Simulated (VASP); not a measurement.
# Li15VS8 (a cell with a defect) in VASP: electric field gradients with PBE

Aim: the electric field gradients of Li15VS8 (a cell with a defect) with PBE.

Program: VASP 6.6.1. These are calculated values, not measurements. Logs are shortened: lines on timing, memory, paths and dates and some standing lists are left out, and cuts for length are marked.

### Step 1. The cell of the first run

The cell holds a defect, 24 atoms: a = 8.045 Å, b = 8.045 Å, c = 8.045 Å, α = 120.00°, β = 60.00°, γ = 120.00°.

### Step 2. Electric field gradients, PBE, collinear spin, ferromagnetic start

INCAR reads:

```
PREC = Accurate
ENCUT = 520
EDIFF = 1E-8
ISMEAR = -1
SIGMA = 0.01
LREAL = Auto
LASPH = True
NELM = 150
ALGO = Normal
ISIF = 2
LWAVE = False
LCHARG = False
ISPIN = 2
MAGMOM = 0 0 0 0 0 0 0 0 0 0 0 0 0 0 0 0 0 0 0 0 0 0 0 2.42
LORBIT = 11
LMAXMIX = 4
GGA = PE
LEFG = True
NELECT = 105.0
NBANDS = 75
```

KPOINTS reads:

```
regular mesh
0
Gamma
  2 2 2
```

POSCAR reads:

```
Li15VS8
1.0
    5.6890000000      0.0000000000     -5.6890000000
    0.0000000000      5.6890000000      5.6890000000
    5.6890000000     -5.6890000000      0.0000000000
S Li V
8 15 1
Direct
    0.5007478431      0.0022435293      0.5007478431
    0.5005572556      0.0001857519     -0.0001857519
   -0.0001857519      0.0001857519      0.5005572556
    0.5007478431      0.4992521569      0.5007478431
   -0.0001857519      0.0001857519     -0.0001857519
    0.5007478431      0.4992521569     -0.0022435293
   -0.0022435293      0.4992521569      0.5007478431
   -0.0001857519      0.4994427444     -0.0001857519
    0.8750000000      0.1250000000      0.8750000000
    0.8836807574      0.1163192426      0.3663192426
    0.3663192426      0.1163192426      0.8836807574
    0.8836807574      0.6336807574      0.8836807574
    0.3663192426      0.1163192426      0.3663192426
    0.8836807574      0.6336807574      0.3663192426
    0.3663192426      0.6336807574      0.8836807574
    0.3750000000      0.6250000000      0.3750000000
    0.6303730336      0.3696269664      0.1196269664
    0.1196269664      0.3696269664      0.6303730336
    0.6303730336      0.8803730336      0.6303730336
    0.1196269664      0.3696269664      0.1196269664
    0.6303730336      0.8803730336      0.1196269664
    0.1196269664      0.8803730336      0.6303730336
    0.1250000000      0.8750000000      0.1250000000
    0.6250000000      0.3750000000      0.6250000000
```

Potentials or basis: VASP PAW PBE potentials, release 64 (S, Li_sv, V_sv).

Run with:

```console
$ cat potpaw_PBE.64/S/POTCAR potpaw_PBE.64/Li_sv/POTCAR potpaw_PBE.64/V_sv/POTCAR > POTCAR
$ mpirun -np 1 vasp_std > vasp.out
```

OUTCAR:

```text
PREC = Accurate
   ENCUT = 520
   EDIFF = 1E-8
   ISMEAR = -1
   LREAL = Auto
   LASPH = True
   NELM = 150
   ISIF = 2
   ISPIN = 2
   LORBIT = 11
   GGA = PE
   NELECT = 105.0

 ion  position               nearest neighbor table
   1  0.501  0.002  0.501-  24 2.45  16 2.48  21 2.50  22 2.50  19 2.50  13 2.52  10 2.52  11 2.52

   2  0.501  0.000  1.000-  11 2.41  13 2.41  15 2.41  17 2.43  19 2.43  21 2.43   9 2.46  23 2.47

   3  1.000  0.000  0.501-  10 2.41  13 2.41  14 2.41  18 2.43  19 2.43  22 2.43   9 2.46  23 2.47
[... 13 lines left out ...]
  11  0.366  0.116  0.884-   2 2.41   5 2.41   1 2.52   6 2.52
  12  0.884  0.634  0.884-   8 2.41   5 2.41   7 2.52   6 2.52
  13  0.366  0.116  0.366-   2 2.41   3 2.41   1 2.52   4 2.52
  14  0.884  0.634  0.366-   3 2.41   8 2.41   7 2.52   4 2.52
[... 8 lines left out ...]
  23  0.125  0.875  0.125-   2 2.47   3 2.47   8 2.47   5 2.47
  24  0.625  0.375  0.625-   1 2.45   6 2.45   7 2.45   4 2.45

  LATTYP: Found a face centered cubic cell.
 ALAT       =    11.3780000000

  Lattice vectors:

 A1 = (   0.0000000000,  -5.6890000000,  -5.6890000000)
 A2 = (   5.6890000000,   0.0000000000,  -5.6890000000)
 A3 = (   5.6890000000,  -5.6890000000,   0.0000000000)

Analysis of symmetry for initial positions (statically):
=====================================================================
 Subroutine PRICEL returns:
 Original cell was already a primitive cell.

 Routine SETGRP: Setting up the symmetry group for a
 face centered cubic supercell.

 Subroutine GETGRP returns: Found 24 space group operations
 (whereof  6 operations were pure point group operations)
 out of a pool of 48 trial point group operations.

The static configuration has the point symmetry C_3v.
 The point group associated with its full space group is T_d .

Analysis of symmetry for dynamics (positions and initial velocities):
=====================================================================
 Subroutine PRICEL returns:
 Original cell was already a primitive cell.

 Routine SETGRP: Setting up the symmetry group for a
 face centered cubic supercell.

 Subroutine GETGRP returns: Found 24 space group operations
 (whereof  6 operations were pure point group operations)
 out of a pool of 48 trial point group operations.

The dynamic configuration has the point symmetry C_3v.
 The point group associated with its full space group is T_d .

Analysis of structural, dynamic, and magnetic symmetry:
=====================================================================
 Subroutine PRICEL returns:
 Original cell was already a primitive cell.

 Routine SETGRP: Setting up the symmetry group for a
 face centered cubic supercell.

 Subroutine GETGRP returns: Found 24 space group operations
 (whereof  6 operations were pure point group operations)
 out of a pool of 48 trial point group operations.

The overall configuration has the point symmetry C_3v.
 The point group associated with its full space group is T_d .

 Subroutine INISYM returns: Found 24 space group operations
 (whereof  6 operations are pure point group operations),
 and found     1 'primitive' translations

----------------------------------------------------------------------------------------

                                     Primitive cell

  volume of cell :     368.2458

  direct lattice vectors                    reciprocal lattice vectors
     5.689000000  0.000000000 -5.689000000     0.087888908  0.087888908 -0.087888908
     0.000000000  5.689000000  5.689000000     0.087888908  0.087888908  0.087888908
     5.689000000 -5.689000000  0.000000000     0.087888908 -0.087888908  0.087888908

  length of vectors
     8.045460956  8.045460956  8.045460956     0.152228055  0.152228055  0.152228055

  position of ions in fractional coordinates (direct lattice)
     0.500747843  0.002243529  0.500747843
     0.500557256  0.000185752  0.999814248
     0.999814248  0.000185752  0.500557256
     0.500747843  0.499252157  0.500747843
     0.999814248  0.000185752  0.999814248
     0.500747843  0.499252157  0.997756471
[... 16 lines left out ...]
     0.125000000  0.875000000  0.125000000
     0.625000000  0.375000000  0.625000000

  ion indices of the primitive-cell ions
   primitive index   ion index
                 1           1
                 2           2
                 3           3
[... 92 lines left out ...]
  volume/ion in A,a.u.               =      15.34       103.54
  Fermi-wavevector in a.u.,A,eV,Ry     =   1.077520  2.036218 15.797035  1.161049
  Thomas-Fermi vector in A             =   2.213434
   LORBIT       =     11    0 simple, 1 ext, 2 COOP (PROOUT), +10 PAW based schemes
   GGA     = PE    functional components
   LHFCALC =     F    Hartree Fock is set to
   AEXX    =    0.0000 exact exchange contribution
   IVDW    =     0    specifies the selected vdW correction
   LEPSILON=     F    determine dielectric tensor
   LRPA    =     F    only Hartree local field effects (RPA)
 spin polarized calculation
  energy-cutoff  :      520.00
  volume of cell :      368.25
 maximum number of plane-waves:      9922
 NGX is ok and might be reduce to    60
   NGX = 29   NGY = 29   NGZ = 29

 number of electron     104.9999977 magnetization       3.0000007

 Free energy of the ion-electron system (eV)
  ---------------------------------------------------
  ext. energy  EPLUGINS =         0.00000000
  ---------------------------------------------------
  free energy    TOTEN  =      -103.94761833 eV

  energy without entropy =     -103.94437533  energy(sigma->0) =     -103.94599683

 E-fermi :   4.0906     XC(G=0):  -8.6612

 val. band max:        4.0080943501   @ k =   0.5000   0.5000   0.0000
 cond. band min:       4.1003765332   @ k =   0.0000   0.0000   0.0000
 fundamental gap:      0.0922821831
 Fermi energy:         4.0905579863

 spin component 1

 k-point     1 :       0.0000    0.0000    0.0000
  band No.  band energies     occupation
      1     -61.2444      1.00000
      2     -42.6981      1.00000
      3     -42.2363      1.00000
      4     -42.2300      1.00000
      5     -42.2300      1.00000
      6     -42.2285      1.00000
[... 190 lines left out ...]
     63       7.9827      0.00000
     64       8.0839      0.00000
 Fermi energy:         4.0905579863

 spin component 2

 k-point     1 :       0.0000    0.0000    0.0000
  band No.  band energies     occupation
      1     -58.8492      1.00000
      2     -42.6901      1.00000
      3     -42.2319      1.00000
      4     -42.2250      1.00000
      5     -42.2250      1.00000
      6     -42.2232      1.00000
[... 190 lines left out ...]
     63       8.2981      0.00000
     64       8.3506      0.00000
 [bands above 64 left out]

------------------------ aborting loop because EDIFF is reached ----------------------------------------

  FORCE on cell =-STRESS in cart. coord.  units (eV):
  Direction    XX          YY          ZZ          XY          YZ          ZX
  --------------------------------------------------------------------------------------
  -------------------------------------------------------------------------------------
  Total       -5.0528120     -5.0528120     -5.0528120      0.0000000      0.0000000      0.0000000
  in kB      -21.9839598    -21.9839598    -21.9839598      0.0000000      0.0000000      0.0000000
  external PRESSURE =     -21.9839598 kB  Pullay stress =       0.0000000 kB

 VOLUME and BASIS-vectors are now :
 -----------------------------------------------------------------------------
  energy-cutoff  :      520.00
  volume of cell :      368.25
      direct lattice vectors                 reciprocal lattice vectors
     5.689000000  0.000000000 -5.689000000     0.087888908  0.087888908 -0.087888908
     0.000000000  5.689000000  5.689000000     0.087888908  0.087888908  0.087888908
     5.689000000 -5.689000000  0.000000000     0.087888908 -0.087888908  0.087888908

 POSITION                                       TOTAL-FORCE (eV/Angst)
 -----------------------------------------------------------------------------------
      5.69751     -2.83599     -2.83599         0.148251      0.148251      0.148251
      8.53561     -5.68689     -2.84661        -0.015666     -0.015666      0.015666
      8.53561     -2.84661     -5.68689        -0.015666      0.015666     -0.015666
      5.69751     -0.00851     -0.00851         0.148251     -0.148251     -0.148251
     11.37589     -5.68689     -5.68689         0.015666     -0.015666     -0.015666
      8.52499     -2.83599     -0.00851        -0.148251      0.148251     -0.148251
[... 16 lines left out ...]
      1.42225      4.26675      4.26675        -0.000000     -0.000000     -0.000000
      7.11125     -1.42225     -1.42225        -0.000000     -0.000000      0.000000
 -----------------------------------------------------------------------------------
    total drift:                                0.000001     -0.000001     -0.000001

  FREE ENERGIE OF THE ION-ELECTRON SYSTEM (eV)
  ---------------------------------------------------
  free  energy   TOTEN  =      -103.9476183323 eV

  energy  without entropy=     -103.9443753335  energy(sigma->0) =     -103.94599683

 Electric field gradients (V/A^2)
---------------------------------------------------------------------
 ion       V_xx      V_yy      V_zz      V_xy      V_xz      V_yz
---------------------------------------------------------------------
   1      -0.000     0.000     0.000    11.678    11.678    11.678
   2       0.000    -0.000     0.000     1.031    -1.030    -1.031
   3       0.000     0.000    -0.000    -1.030     1.031    -1.031
   4       0.000    -0.000     0.000   -11.678   -11.678    11.678
   5      -0.000     0.000    -0.000    -1.030    -1.030     1.030
   6       0.000     0.000    -0.000   -11.678    11.678   -11.678
[... 16 lines left out ...]
  23      -0.000     0.000     0.000    -0.006    -0.006     0.006
  24       0.000     0.000    -0.000    -0.002    -0.002     0.002
---------------------------------------------------------------------

 Electric field gradients after diagonalization (V/A^2)
 (convention: |V_zz| > |V_xx| > |V_yy|)
----------------------------------------------------------------------
 ion       V_xx      V_yy      V_zz     asymmetry (V_yy - V_xx)/ V_zz
----------------------------------------------------------------------
   1     -11.679   -11.678    23.356       0.000
   2      -1.031    -1.030     2.061       0.001
   3      -1.031    -1.030     2.061       0.001
   4     -11.678   -11.678    23.356       0.000
   5      -1.030    -1.030     2.060       0.000
   6     -11.679   -11.678    23.356       0.000
[... 16 lines left out ...]
  23      -0.006    -0.006     0.013       0.000
  24      -0.002    -0.002     0.003       0.000
----------------------------------------------------------------------

           NMR quadrupolar parameters

 Cq : quadrupolar parameter    Cq=e*Q*V_zz/h
 eta: asymmetry parameters     (V_yy - V_xx)/ V_zz
 Q  : nuclear electric quadrupole moment in mb (millibarn)
----------------------------------------------------------------------
 ion       Cq(MHz)       eta       Q (mb)
----------------------------------------------------------------------
   1       0.056       0.000       1.000
   2       0.005       0.001       1.000
   3       0.005       0.001       1.000
   4       0.056       0.000       1.000
   5       0.005       0.000       1.000
   6       0.056       0.000       1.000
[... 16 lines left out ...]
  23       0.000       0.000       1.000
  24       0.000       0.000       1.000
----------------------------------------------------------------------

 total charge

# of ion       s       p       d       tot
------------------------------------------
    1        1.305   2.459   0.000   3.764
    2        1.299   2.497   0.000   3.797
    3        1.299   2.497   0.000   3.797
    4        1.305   2.459   0.000   3.764
    5        1.299   2.497   0.000   3.797
    6        1.305   2.459   0.000   3.764
[... 16 lines left out ...]
   23        2.021   0.057   0.000   2.079
   24        2.195   6.123   3.069  11.387
--------------------------------------------------
tot         42.919  26.788   3.069  72.777

 magnetization (x)

# of ion       s       p       d       tot
------------------------------------------
    1       -0.001  -0.016   0.000  -0.017
    2        0.000   0.002   0.000   0.002
    3        0.000   0.002   0.000   0.002
    4       -0.001  -0.016   0.000  -0.017
    5        0.000   0.002   0.000   0.002
    6       -0.001  -0.016   0.000  -0.017
[... 16 lines left out ...]
   23        0.000   0.000   0.000   0.000
   24        0.025   0.023   2.383   2.431
--------------------------------------------------
tot          0.029  -0.021   2.383   2.392
```

Run time: 8.2 min. Hardware: 1 thread of Intel Xeon Platinum 8259CL at 2.50GHz (Skylake/Cascade Lake), shared host; peak memory 0.69 GiB.

Results:

| Property | Result |
| --- | --- |
| Free energy | -103.9476 eV |
| Largest force | 0.257 eV/Å |
| Net moment | 3.00 μB per cell |
| Site moments | S -0.02, +0.00 (each value once); Li +0.00; V +2.43 μB |
| Largest electric field gradient by atom | S +23.4, +2.1 (each value once); Li +0.0, -0.4, -0.3 (each value once); V +0.0 V/Å² |
| Valence electrons inside the program's atomic spheres | S 3.76, 3.80 (each value once); Li 2.08, 2.07 (each value once); V 11.39 |

Forces in eV/Å, atoms in the order of the input:
```
S    0.148  0.148  0.148
S   -0.016 -0.016  0.016
S   -0.016  0.016 -0.016
S    0.148 -0.148 -0.148
S    0.016 -0.016 -0.016
S   -0.148  0.148 -0.148
S   -0.148 -0.148  0.148
S    0.016  0.016  0.016
Li   0.000  0.000  0.000
Li   0.000  0.000  0.043
Li   0.000  0.043  0.000
Li  -0.043  0.000  0.000
Li   0.043  0.000  0.000
Li   0.000 -0.043  0.000
Li   0.000  0.000 -0.043
Li   0.000  0.000  0.000
Li   0.000  0.000  0.010
Li   0.000  0.010  0.000
Li  -0.010  0.000  0.000
Li   0.010  0.000  0.000
Li   0.000 -0.010  0.000
Li   0.000  0.000 -0.010
Li   0.000  0.000  0.000
V    0.000  0.000  0.000
```

Levels at points of the mesh, in eV from the Fermi level:
Spin up:
```tsv
k point	band 50	band 51	band 52	band 53	band 54	band 55	band 56	band 57	band 58	band 59
(0.00, 0.00, 0.00)	-2.41	-2.41	-0.74	-0.74	0.01	0.01	0.01	1.65	1.65	1.65
(0.50, 0.00, 0.00)	-2.55	-2.55	-0.73	-0.73	-0.20	0.14	0.14	2.56	2.63	2.75
(0.50, 0.50, 0.00)	-2.86	-2.85	-0.86	-0.60	-0.08	0.03	0.03	2.51	2.64	3.44
```
Spin down:
```csv
k point,band 47,band 48,band 49,band 50,band 51,band 52,band 53,band 54,band 55,band 56
"(0.00, 0.00, 0.00)",-2.82,-2.82,-2.38,-2.38,-2.38,0.79,0.79,0.79,1.41,1.41
"(0.50, 0.00, 0.00)",-3.23,-2.85,-2.85,-2.53,-2.53,1.13,1.37,1.37,1.46,1.46
"(0.50, 0.50, 0.00)",-3.11,-2.94,-2.85,-2.85,-2.83,1.25,1.30,1.38,1.38,1.68
```

Electric field gradients, principal values (V/Å²):
```csv
atom,least,middle,greatest (by size)
1 S,-11.678,-11.679,23.356
2 S,-1.030,-1.031,2.061
3 S,-1.030,-1.031,2.061
4 S,-11.678,-11.678,23.356
5 S,-1.030,-1.030,2.060
6 S,-11.678,-11.679,23.356
7 S,-11.678,-11.679,23.356
8 S,-1.030,-1.031,2.061
9 Li,-0.006,-0.006,0.012
10 Li,0.053,0.357,-0.409
11 Li,0.053,0.357,-0.409
12 Li,0.053,0.357,-0.409
13 Li,0.052,0.368,-0.420
14 Li,0.052,0.368,-0.420
15 Li,0.052,0.368,-0.420
16 Li,-0.006,-0.006,0.012
17 Li,0.064,0.255,-0.319
18 Li,0.064,0.255,-0.319
19 Li,0.064,0.255,-0.319
20 Li,0.064,0.253,-0.317
21 Li,0.064,0.253,-0.317
22 Li,0.064,0.253,-0.317
23 Li,-0.006,-0.006,0.013
24 V,-0.002,-0.002,0.003
```

Caveat: the k points lie up to 0.48 Å⁻¹ apart; the cell carries a net charge on a neutralising background, which shifts energy and pressure; the cell is charged against a uniform background, so pressure and absolute levels hang on convention; the cutoff is under 1.25 times the usual one of these potentials, so pressure, stress and relaxed cells hold a basis-set (Pulay) error; without QUAD_EFG the Cq values of the log hold for a quadrupole moment of 1 mb, not for the nuclei.
